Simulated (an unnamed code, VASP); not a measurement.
# Cross-check of ZrS2 between VASP and the unnamed code

Aim: how closely do two programs agree when they are given the same cell, functional and k mesh? Of the first pair: The structure shown is the start of the unnamed-code relaxation below; VASP solves that cell, so the two are compared at the walk's first step.

Main program and level: unnamed code; plane waves, with VASP 6.6.1 beside it; LDA.

## Step 1: The starting structure

The cell holds 3 atoms: 1 Zr and 2 S. Cell: a = 3.536 Å, b = 3.536 Å, c = 29.703 Å, α = 90.0°, β = 90.0°, γ = 120.0°. Vacuum lies along c. The height across the vacuum is the one that the program set for its solve, not the one typed.

## Step 2: unnamed code: relaxation, LDA

The unnamed code runs on its default PAW (the set named soft_2) files.

The two programs are compared at the cell with which this relaxation starts, whose forces are those of its first step.

input.yaml reads:

```yaml
crystal:
  lattice:
    - [3.5364918917, 2.9e-09, 0.0]
    - [-1.7682459484, 3.0626918171, 0.0]
    - [0.0, 0.0, 18.8475]
  atoms:
    - { symbol: Zr, position: [0.0, 0.0, 0.5] }
    - { symbol: S, position: [0.3333333333, 0.6666666667, 0.42170327] }
    - { symbol: S, position: [0.6666666667, 0.3333333333, 0.57829673] }
  periodic: [true, true, false]
kpoints:
  mp_grid: { grid: [7, 7, 1] }
scf:
  occupations: { method: fermi_dirac, width: 0.05 }
hamiltonian:
  xc: lda
output:
  forces: true
  stress: true
relax:
  f_tol: 0.02
  max_steps: 50
  cell: {}
```

On the command line:

```sh
dft run input.yaml --threads 1 --pin off --max-ram 4096MiB --backend cpu --events-out ev --progress --plain --runs-dir out
```

Numbers of over 12 decimals in the logs are rounded to 6 here.

Output:

```text
Warning: crystal.periodic: the lattice vector that does not repeat stood 0.000° off the slab's normal, 18.848 Å along it as the deck builds it. The run solves the slab on a vector along the normal, 29.703 Å long, with every atom where it was (on the deck's vector they left 15.90 Å outside them, and the widest stretch free of ions among them is 1.48 Å). A fractional position that the run reports is one of the run's ce [...]
crystal.periodic: the lattice vector that does not repeat stood 0.000° off the slab's normal, 18.848 Å along it as the deck builds it. The run solves the slab on a vector along the normal, 29.703 Å long, with every atom where it was (on the deck's vector they left 15.90 Å outside them, and the widest stretch free of ions among them is 1.48 Å). A fractional position that the run reports is one of the run's cell, which [...]
Engine: dft, x86_64-unknown-linux-gnu
Pseudopotentials: kind: paw
Pseudopotential: Zr, paw, valence charge 12, recommended cutoff 420 eV (normal), Zr.paw
Pseudopotential: S, paw, valence charge 6, recommended cutoff 420 eV (normal), S.paw
Functional definition: SPW92
  exchange = slater_x
  correlation = pw_c
Crystal: 3 atoms, lattice volume = 321.716 Å³
Basis set: ecut = 420 eV, 6249 PW (Γ)
Bands: 16, of which v1, the nominal top of the filled ones, is band 12 counted from 1 (11 counted from 0)
Symmetry: 12 space group operations
Space group: P-3m1 (ITA 164), of the structure as read, at distance tolerance 6.9e-5 Å
k-points: 8 of 49
Non-local potential: Zr, projectors of the file, l = 0: 3, l = 1: 2, l = 2: 2, l = 3: 2
Non-local potential: S, projectors of the file, l = 0: 2, l = 1: 2, l = 2: 2
PAW form: soft (Blöchl's): semilocal exchange-correlation on the pseudo side does not see the compensation charge
PAW frozen core: Zr, regenerated for the run's functional, and the local potential with it (the file was generated under x = pbe(κ = 0.804, μ = 0.219515), c = pbe(β = 0.066725))
PAW frozen core: S, regenerated for the run's functional, and the local potential with it (the file was generated under x = pbe(κ = 0.804, μ = 0.219515), c = pbe(β = 0.066725))
PAW one-centre angular grid: Zr, 590 points (default); XC on 64 Gauss nodes
PAW one-centre angular grid: S, 110 points (default); XC on 64 Gauss nodes
Initial density: superposition of atomic densities (neutral atoms: chi_scale 0, normalization atom), corrected by the library's trained network
Initial wavefunctions: pseudopotential atomic-orbital guess
Functional: x = slater, c = lda
SCF iter   1: F=—  HF=-5821.101493 eV  |F-HF|=—  |Δ(HF+E_count)|=         —  Δρ=2.88e-3  dr2=3.76e-2  ethr=1.77e-3  ⟨swp⟩=13.0  Hψ=1188  notcnv=0
preconditioner: auto → none  [insulator: Δε(μ)=0.664 eV  Ē_g=7.896 eV  σ=0.050 eV  W_gap=1.00  n_scr=16 (ndim 8)  ℏωp=8.3 eV  f_vac=0.771  D(μ)=0.01/eV (n_scr^D=0)  ε∞_Penn≈2.1]
[...]
Crystal: 3 atoms, lattice volume = 336.169 Å³
Basis set: ecut = 420 eV, 6435 PW (Γ)
iter 1 solved again at ethr=3.20e-5 eV; its pass at ethr=3.10e-3 eV (dr2=7.68e-3 eV) is discarded
SCF iter   1: F=—  HF=-5821.120669 eV  |F-HF|=—  |Δ(HF+E_count)|=         —  Δρ=7.86e-4  dr2=7.82e-3  ethr=3.20e-5  ⟨swp⟩=2.1  Hψ=987  notcnv=0
preconditioner: auto → none  [insulator: Δε(μ)=1.003 eV  Ē_g=7.822 eV  σ=0.050 eV  W_gap=1.00  n_scr=16 (ndim 8)  ℏωp=8.1 eV  f_vac=0.771  D(μ)=0.00/eV (n_scr^D=0)  ε∞_Penn≈2.1]
SCF iter   2: F=—  HF=-5821.121698 eV  |F-HF|=—  |Δ(HF+E_count)|=   1.03e-3  Δρ=9.99e-4  dr2=1.38e-2  ethr=3.20e-5  ⟨swp⟩=3.2  Hψ=287  notcnv=0
SCF iter   3: F=—  HF=-5821.119166 eV  |F-HF|=—  |Δ(HF+E_count)|=   2.53e-3  Δρ=2.39e-4  dr2=5.33e-4  ethr=3.20e-5  ⟨swp⟩=2.1  Hψ=185  notcnv=0
SCF iter   4: F=—  HF=-5821.119030 eV  |F-HF|=—  |Δ(HF+E_count)|=   1.36e-4  Δρ=4.12e-5  dr2=1.13e-5  ethr=2.22e-6  ⟨swp⟩=3.0  Hψ=224  notcnv=0
SCF iter   5: F=—  HF=-5821.119004 eV  |F-HF|=—  |Δ(HF+E_count)|=   2.60e-5  Δρ=1.94e-5  dr2=1.73e-6  ethr=4.72e-8  ⟨swp⟩=3.1  Hψ=282  notcnv=0
SCF iter   6: F=-5821.119004 eV  HF=-5821.119004 eV  |F-HF|=2.12e-7  |Δ(HF+E_count)|=   3.49e-7  Δρ=5.81e-6  dr2=2.54e-7  ethr=1.25e-9  ⟨swp⟩=7.2  Hψ=629  notcnv=0
SCF 3 converged in 6 iterations: F = -5821.119004 eV  dr2 = 2.54e-7
relax step   3: F+E_penalty+E_count = -5821.11900353 eV  Δ(F+E_penalty+E_count) = +1.326e-3 eV  max|allowed force component| = 1.900e-1 eV/Å  Δτ_max = 0.0288 Å  P = -0.657 N/m  Ω = 336.169 Å³  energy of the carried Pulay correction = -3.484e-4 eV  fix = [c, alpha, beta]  (6 SCF iters, dr2 threshold 3.00e-7 eV, rejected (line search))
[...]
relax step   4: F+E_penalty+E_count = -5821.12234098 eV  Δ(F+E_penalty+E_count) = -2.012e-3 eV  max|allowed force component| = 6.236e-3 eV/Å  Δτ_max = 0.0140 Å  P = -0.067 N/m  Ω = 335.398 Å³  energy of the carried Pulay correction = -3.302e-4 eV  fix = [c, alpha, beta]  reactions: c -0.000 N/m  (9 SCF iters, accepted)
[...]
relax step   5: F+E_penalty+E_count = -5821.12240703 eV  Δ(F+E_penalty+E_count) = -6.605e-5 eV  max|allowed force component| = 6.064e-4 eV/Å  Δτ_max = 0.0020 Å  P = -0.004 N/m  Ω = 334.846 Å³  energy of the carried Pulay correction = -3.171e-4 eV  fix = [c, alpha, beta]  reactions: c -0.000 N/m  (5 SCF iters, dr2 threshold 6.74e-9 eV, accepted)
[...]
relax step   6: F+E_penalty+E_count = -5821.12278108 eV  Δ(F+E_penalty+E_count) = -3.740e-4 eV  max|allowed force component| = 7.887e-4 eV/Å  Δτ_max = 0.0000 Å  P = +0.000 N/m  Ω = 334.846 Å³  fix = [c, alpha, beta]  reactions: c +0.000 N/m  stress off target by 2.04e-4 N/m on what of the cell is left free  SCF on the basis re-selected at this cell (its energy is not comparable with the rows above)  (5 SCF iters)
basis re-selected at this cell: Δ(F+E_penalty+E_count) = -3.740e-4 eV, ΔP = +0.005 N/m vs the last step (what re-selecting the basis moved, of the pressure what is left beyond the Pulay correction that the steps carried, after the strain that the cell walked since its last selection, with what the two solves' SCF thresholds leave and, on support functions, any second-order correction that the steps lacked; it is no measure of the basis error at this ecutwfc). The dense FFT grid was sized anew with the basis: this SCF ran on 25×25×200 points, the steps before it on 24×24×200, so part of this shift can come from that change (see relax.cell in the input reference). [rest of the remark cut]
SCF converged after 5 iterations
Free energy (F): -5821.122781 eV
Harris-Foulkes:  -5821.122781 eV  (|F-HF|=1.33e-10)
Internal energy: -5821.122774 eV  (E = F + TS)
E sigma→0 (E₀):  -5821.122778 eV
Entropy (-TS):   -0.000007 eV (-0.002 meV/atom)
Fermi energy:    -6.022087 eV
--- Per-component energies (eV) ---
  E_band       = -487.897683
  E_kinetic    = 549.586848
  E_local      = -29158.532915  (includes V_loc(G=0)·N_el)
  E_nonlocal   = 140.937148
  E_hartree    = 14220.654927
  E_xc         = -354.137042
  E_vxc        = -367.505255  (∫ρ·V_xc dr)
  E_paw        = -3986.167603  (= ΣΔE_a)
  E_vpaw       = -93.693483  (= ΣTr[D̂ρ^β])
  E_aug_tail   = 0.000024  (compensation charges beyond the density's cutoff)
  E_ewald      = 12765.859043
  E_core_change = 0.676796  (= ΣΔE_core)
  E_smearing   = -0.000007  (= −TS)
  E_closure    = 0.000000  (closes the sum)
  Σ components = -5821.122781   (vs F -5821.122781, Δ=0.00e0)
--- Forces (eV/Å), atoms counted from 1 ---
  atom   1  Zr    -0.00000000    -0.00000000     0.00000000
  atom   2  S     -0.00000000    -0.00000000     0.00078873
  atom   3  S      0.00000000     0.00000000    -0.00078873
  max |Σ_I F_I| component: 1.85e-17 eV/Å
--- 2D stress c σ (N/m, compression-positive) ---
        0.000204       0.000000       0.000000
        0.000000       0.000204       0.000000
        0.000000       0.000000       0.000000
  P = ½ c Tr σ = 0.0002 N/m
--- Relaxed structure (5 steps of the walk, 4 accepted, 1 SCFs on fresh bases) ---
  F+E_penalty+E_count = -5821.12278108 eV   max|allowed force component| = 7.887e-4 eV/Å   (the final SCF, on the basis selected at the relaxed cell)
  cell:  # Å, volume = 334.8464 Å³
    - [3.607936, 2.9812784801368472e-9, 0]
    - [-1.803968, 3.124564, 0]
    - [0, 0, 29.702790]
  atoms:
    - { symbol: Zr, position: [0, 0, 0.317268] }
    - { symbol: S, position: [0.333333, 0.666667, 0.268808] }
    - { symbol: S, position: [0.666667, 0.333333, 0.365728] }
```

Wall time 24 s (1 thread of AMD EPYC 7R43 (Zen 3), shared host); peak memory 0.47 GiB.

The column dr2 measures how far the density is from self-consistency, as an energy; F and HF (Harris–Foulkes) agree once it is small.

## Step 3: VASP: single point, LDA, start cell, pair 1

The same cell, functional (in two slightly different forms), mesh and smearing now go to VASP, with its own data sets.

Lines of VASP's logs that name or quote its potential files are left out.

INCAR reads:

```
SYSTEM = ZrS2
PREC = Accurate
ENCUT = 400
EDIFF = 1E-06
NELM = 120
ISMEAR = -1
SIGMA = 0.05
LREAL = .FALSE.
ALGO = Normal
GGA = CA
NBANDS = 18
LASPH = .TRUE.
LORBIT = 11
LWAVE = .FALSE.
LCHARG = .FALSE.
ISIF = 2
LDIPOL = .TRUE.
IDIPOL = 3
DIPOL = 0.5 0.5 0.317
LVHAR = .TRUE.
GGA_COMPAT = .FALSE.
EFERMI = MIDGAP
NELMDL = -8
```

POSCAR reads:

```
ZrS2
1.0
    3.5364920000      0.0000000000      0.0000000000
   -1.7682460000      3.0626920000      0.0000000000
    0.0000000000      0.0000000000     29.7027900000
Zr S
1 2
Direct
    0.0000000000      0.0000000000      0.3172681758
    0.3333333878      0.6666667755      0.2675860416
    0.6666666122      0.3333332245      0.3669503101
```

KPOINTS reads:

```
Automatic mesh
0
Gamma
7 7 1
0 0 0
```

Potentials, in the order of the species: Zr_sv and S (LDA family, release 64).

On the command line:

```sh
mpirun -np 1 vasp_std
```

Output:

```text
[banner, memory and clock lines left out]
running    1 mpi-ranks, on    1 nodes
 distrk:  each k-point on    1 cores,    1 groups
 distr:  one band on    1 cores,    1 groups

 POSCAR found type information on POSCAR ZrS
 POSCAR found :  2 types and       3 ions
 LDA part: xc-table for (Slater(with rela. corr.)+CA(PZ))
 , standard interpolation
 POSCAR, INCAR and KPOINTS ok, starting setup
 FFT: planning ... GRIDC
 FFT: planning ... GRID_SOFT
 FFT: planning ... GRID
 WAVECAR not read
 entering main loop
       N       E                     dE             d eps       ncg     rms          rms(c)
DAV:   1     0.125140270356E+03    0.12514E+03   -0.95575E+03   400   0.793E+02
DAV:   2    -0.873718692737E+01   -0.13388E+03   -0.13133E+03   408   0.194E+02
DAV:   3    -0.248148048902E+02   -0.16078E+02   -0.15958E+02   542   0.577E+01
DAV:   4    -0.251075537324E+02   -0.29275E+00   -0.29222E+00   392   0.802E+00
DAV:   5    -0.251231899127E+02   -0.15636E-01   -0.15633E-01   470   0.146E+00
DAV:   6    -0.251234882445E+02   -0.29833E-03   -0.29829E-03   424   0.214E-01
DAV:   7    -0.251235049577E+02   -0.16713E-04   -0.16713E-04   464   0.322E-02
DAV:   8    -0.251235051124E+02   -0.15475E-06   -0.15469E-06   374   0.469E-03    0.185E+01
DAV:   9    -0.233308506489E+02    0.17927E+01   -0.59803E+00   336   0.138E+01    0.882E+00
DAV:  10    -0.232174898481E+02    0.11336E+00   -0.77111E-01   424   0.459E+00    0.291E+00
DAV:  11    -0.232160034117E+02    0.14864E-02   -0.73022E-02   372   0.153E+00    0.808E-01
DAV:  12    -0.232132527462E+02    0.27507E-02   -0.67127E-03   428   0.564E-01    0.406E-01
DAV:  13    -0.232126253474E+02    0.62740E-03   -0.30348E-03   390   0.353E-01    0.136E-01
DAV:  14    -0.232127883350E+02   -0.16299E-03   -0.21625E-04   390   0.103E-01    0.510E-02
[...]
DAV:  19    -0.232139062285E+02   -0.13075E-03   -0.70122E-06   354   0.956E-03    0.143E-02
DAV:  20    -0.232139262231E+02   -0.19995E-04   -0.26511E-06   346   0.513E-03    0.113E-02
DAV:  21    -0.232139629265E+02   -0.36703E-04   -0.16118E-06   312   0.406E-03    0.316E-03
DAV:  22    -0.232139744527E+02   -0.11526E-04   -0.40644E-07   318   0.191E-03    0.277E-03
DAV:  23    -0.232139824717E+02   -0.80190E-05   -0.28328E-07   286   0.154E-03    0.114E-03
DAV:  24    -0.232139869729E+02   -0.45013E-05   -0.14456E-07   298   0.106E-03    0.883E-04
DAV:  25    -0.232139881265E+02   -0.11535E-05   -0.17973E-08   280   0.518E-04    0.966E-04
DAV:  26    -0.232139888057E+02   -0.67923E-06   -0.62261E-09   250   0.335E-04
   1 F= -.23213989E+02 E0= -.23213951E+02  d E =-.764781E-04
```

Hardware: 1 MPI rank of Intel Xeon Platinum 8488C (Sapphire Rapids), shared host.

[end of part 1 of 2]

[Lines on the potential files, build, host, timing and source positions are cut from VASP's logs without a mark.]

[Logs are printed without paths, hosts, clocks, repeated set-up lines and the standing remarks that a program may print on its own settings, such as how far it seeks lower states.]

[Hosts, paths, dates, database ids (printed as entryN), source tags and the programs' standing remarks are cut or masked in the printed files.]

[VASP runs that did not converge can be left out without a line of their own.]
